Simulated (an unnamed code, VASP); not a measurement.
# Cross-check of GaAs between VASP and the unnamed code, part 2 of 2

One calculation is typed for both programs; each brings its own data sets. How far apart do they land? The cell is taken from a series of runs on this material, whose earlier steps may have relaxed, scaled, displaced or heated it; both programs get it as it stands.

VASP 6.6.1 and the unnamed code.

So far: The starting structure; the unnamed code: zone-centre phonons, PBE, pair 1; VASP: zone-centre phonons, PBE, pair 1.

**4. Comparison**

Known differences besides the potentials themselves: the data sets hold 28 valence electrons in the unnamed code (on its PAW soft_1 files) and 18 in VASP; the cutoff is 420 eV in the unnamed code and 500 eV in VASP. Total energies have different zeros and are not compared.

Both answers:

| quantity | unnamed code | VASP | difference |
| --- | --- | --- | --- |
| optical mode 1 to 2 (cm⁻¹) | 247.3 | 248.2 | -0.38 % |
| optical mode 3 (cm⁻¹) | 248.1 | 248.8 | -0.27 % |

Modes are paired by rising frequency, not by their patterns, so a pair may set unlike modes beside each other; they are those without the splitting of longitudinal modes.

**5. VASP: zone-centre phonons, PBE, pair 2**

Second derivatives magnify differences that forces hide, and they need a tight electronic threshold. The cell compared in this pair holds 48.51 Å³, against 47.97 Å³ for the pair before.

INCAR

```
SYSTEM = GaAs
PREC = Accurate
ENCUT = 500
EDIFF = 1E-08
NELM = 120
ISMEAR = 0
SIGMA = 0.02
LREAL = .FALSE.
ALGO = Normal
GGA = PE
NBANDS = 15
LORBIT = 11
LWAVE = .FALSE.
LCHARG = .FALSE.
ISIF = 2
IBRION = 8
LASPH = .TRUE.
GGA_COMPAT = .FALSE.
EFERMI = MIDGAP
KPAR = 2
```

POSCAR

```
GaAs
1.0
    0.0000000000      2.9304061240      2.8247786349
    2.9304061240      0.0000000000      2.8247786349
    2.9304061240      2.9304061240      0.0000000000
Ga As
1 1
Direct
    0.0000000000      0.0000000000      0.0000000000
    0.7500000000      0.7500000000      0.7500000000
```

KPOINTS

```
Automatic mesh
0
Gamma
12 12 12
0 0 0
```

Potentials, in the order of the species: Ga_d and As (PBE family, release 64).

The run is started by

```
mpirun -np 2 vasp_std
```

Numbers of over 12 decimals in the logs are rounded to 6 here.

Log:

```text
[... set-up lines as in an earlier step ...]
 entering main loop
       N       E                     dE             d eps       ncg     rms          rms(c)
DAV:   1     0.826206772163E+02    0.82621E+02   -0.88173E+03  4930   0.158E+03
DAV:   2    -0.187948469326E+01   -0.84500E+02   -0.81158E+02  5569   0.311E+02
DAV:   3    -0.830543826600E+01   -0.64260E+01   -0.64030E+01  5947   0.687E+01
DAV:   4    -0.840955486800E+01   -0.10412E+00   -0.10409E+00  5970   0.989E+00
[...]
DAV:  12    -0.826540931763E+01   -0.38778E-06   -0.12482E-06  6234   0.146E-02    0.170E-03
DAV:  13    -0.826540976263E+01   -0.44499E-06   -0.52241E-07  5891   0.540E-03    0.577E-04
DAV:  14    -0.826540976411E+01   -0.14861E-08   -0.10217E-08  4972   0.114E-03
   1 F= -.82654098E+01 E0= -.82654098E+01  d E =-.144326E-09
 Linear response reoptimize wavefunctions to high precision
DAV:   1    -0.826540979194E+01   -0.27833E-07   -0.39001E-09  5809   0.540E-04
DAV:   2    -0.826540979195E+01   -0.18190E-11   -0.91621E-11  4020   0.739E-05
 Linear response DOF=           4
 Linear response progress:
[...]
RMM:   9    -0.438585981425E-01    0.76472E-07   -0.13296E-09 28440   0.302E-04    0.755E-06
RMM:  10    -0.438585325188E-01    0.65624E-07    0.60457E-10 29168   0.112E-04    0.399E-06
RMM:  11    -0.438585366630E-01   -0.41442E-08    0.94263E-10 28586   0.466E-05    0.156E-06
 first order change of Fermi-energy   0.10079E-03
 force on displaced ion       2 direction 1 :  -7.897   0.000  -0.000
 Linear response progress:
  Degree of freedom:   4/  4
       N       E                     dE             d eps       ncg     rms          rms(c)
RMM:   1    -0.441289890066E-01   -0.44129E-01    0.62976E-02 18304   0.137E+00
RMM:   2    -0.434648966809E-01    0.66409E-03   -0.36405E-03 14972   0.341E-01    0.751E-02
RMM:   3    -0.434385130079E-01    0.26384E-04   -0.27954E-04 16902   0.109E-01    0.428E-02
RMM:   4    -0.436545177870E-01   -0.21600E-03   -0.48360E-05 16871   0.513E-02    0.417E-03
[...]
RMM:   9    -0.436577704846E-01    0.85717E-07   -0.21816E-09 16829   0.296E-04    0.833E-06
RMM:  10    -0.436577044899E-01    0.65995E-07   -0.81825E-10 16852   0.109E-04    0.420E-06
RMM:  11    -0.436577106204E-01   -0.61305E-08   -0.19463E-10 16648   0.457E-05    0.142E-06
 first order change of Fermi-energy   0.73090E-03
 force on displaced ion       2 direction 3 :  -0.000  -0.000  -7.994
 Linear response finished
```

OUTCAR, selected parts (step 5):

```text
  Total       -0.5458636     -0.5458636      0.0408350      0.0000000      0.0000000      0.0000000
  in kB      -18.0270503    -18.0270503      1.3485681      0.0000000      0.0000000      0.0000000
  external PRESSURE =     -11.5685108 kB  Pullay stress =       0.0000000 kB

 POSITION                                       TOTAL-FORCE (eV/Angst)
 -----------------------------------------------------------------------------------
      0.00000      0.00000      0.00000        -0.000000     -0.000000     -0.000000
      4.39561      4.39561      4.23717         0.000000      0.000000      0.000000
 -----------------------------------------------------------------------------------
    total drift:                                0.000000      0.000000     -0.000001

[... 1 part as in an earlier step ...]

[... 1 further part left out ...]
```

**6. The unnamed code: zone-centre phonons, PBE, pair 2**

The same cell, functional, mesh and smearing now go to the unnamed code, which takes its cutoff from its data sets.

The cell is taken from a series of runs on this material, whose earlier steps may have relaxed, scaled, displaced or heated it; both programs get it as it stands.

input.yaml

```yaml
crystal:
  lattice:
    - [0.0, 2.930406124, 2.8247786349]
    - [2.930406124, 0.0, 2.8247786349]
    - [2.930406124, 2.930406124, 0.0]
  atoms:
    - { symbol: Ga, position: [0.0, 0.0, 0.0] }
    - { symbol: As, position: [0.75, 0.75, 0.75] }
kpoints:
  mp_grid: { grid: [12, 12, 12] }
hamiltonian:
  xc: pbe
  pseudopotentials: { kind: paw, paw: { folder: soft_1 } }
scf:
  occupations: { method: gaussian, width: 0.02 }
output:
  eigenvalues: true
phonons:
  method: dfpt
```

The run is started by

```
dft run input.yaml --threads 4 --pin off --max-ram 10240MiB --backend cpu --events-out ev --progress --plain --runs-dir out
```

Log:

```text
[...]
Crystal: 2 atoms, lattice volume = 48.514 Å³
Basis set: ecut = 420 eV, 925 PW (Γ), exchange–correlation on 60×60×60 points (8 copies of the dense FFT grid, shifted against one another)
Bands: 18, of which v1, the nominal top of the filled ones, is band 14 counted from 1 (13 counted from 0)
Symmetry: 8 space group operations
k-points: 280 of 1728 (irreducible under 4 space group operations, time reversal used)
[...]
k-point 1: bands = [... 10 lower, -5.1534, 5.6834, 6.8396, 6.9779, 8.0105, 10.7652, 10.9180, 10.9362]
  k-point 2: bands = [... 10 lower, -4.9393, 4.3074, 6.5848, 6.7543, 8.3539, 11.1629, 11.2476, 11.5404]
  k-point 279: bands = [... 10 lower, -2.9532, 0.6556, 4.4287, 4.4287, 8.4777, 8.4845, 16.6399, 16.6399]
[...]
ASR residual: 1.913e-5 → 0.000e0 eV/Å²; symmetrization residual: 5.255e-6 eV/Å²
  ASR residual per site (eV/Å²): 1.01e-5 1.91e-5
  Γ frequencies (cm⁻¹): 0.00 0.00 0.00 242.97 242.97 244.49
[...]
[key lines of the parts left out:]
SCF converged after 10 iterations
Free energy (F): -8639.861299 eV
Fermi energy:    7.066124 eV
```

Wall time 34 s (4 threads of Arm Neoverse V1, shared host); peak memory 1 GiB.

**7. Comparison**

What differs besides the data sets and the points named for the pairs above, as far as they apply: the data sets hold 28 valence electrons in the unnamed code (on its PAW soft_1 files) and 18 in VASP. Total energies have different zeros and are not compared.

The two programs side by side:

| quantity | unnamed code | VASP | difference |
| --- | --- | --- | --- |
| optical mode 1 to 2 (cm⁻¹) | 243.0 | 244.1 | -0.44 % |
| optical mode 3 (cm⁻¹) | 244.5 | 245.3 | -0.34 % |

Modes are paired by rising frequency, not by their patterns, so a pair may set unlike modes beside each other; they are those without the splitting of longitudinal modes.

**8. Summary of results**

| Quantity | Value |
| --- | --- |
| r.m.s. difference of the optical zone-centre modes, each program's sorted by frequency (zone-centre phonons, PBE, pair 1) | 0.86 cm⁻¹ |
| r.m.s. difference of the optical zone-centre modes, each program's sorted by frequency (zone-centre phonons, PBE, pair 2) | 1.0 cm⁻¹ |

What this shows: The r.m.s. difference of the optical zone-centre modes, each program's sorted by frequency is 0.86 cm⁻¹ (zone-centre phonons, PBE, pair 1). The data sets hold unlike numbers of valence electrons (28 in the unnamed code and 18 in VASP), so part of the differences may come from the potentials. Such differences can come from data sets, numerical settings and the points named under the comparisons, not from the functional's error against experiment.

[Lines on the potential files, build, host, timing and source positions are cut from VASP's logs without a mark.]

[Logs are printed without paths, hosts, clocks, repeated set-up lines and the standing remarks that a program may print on its own settings, such as how far it seeks lower states.]

[Hosts, paths, dates, database ids (printed as entryN), source tags and the programs' standing remarks are cut or masked in the printed files.]

[VASP runs that did not converge can be left out without a line of their own.]
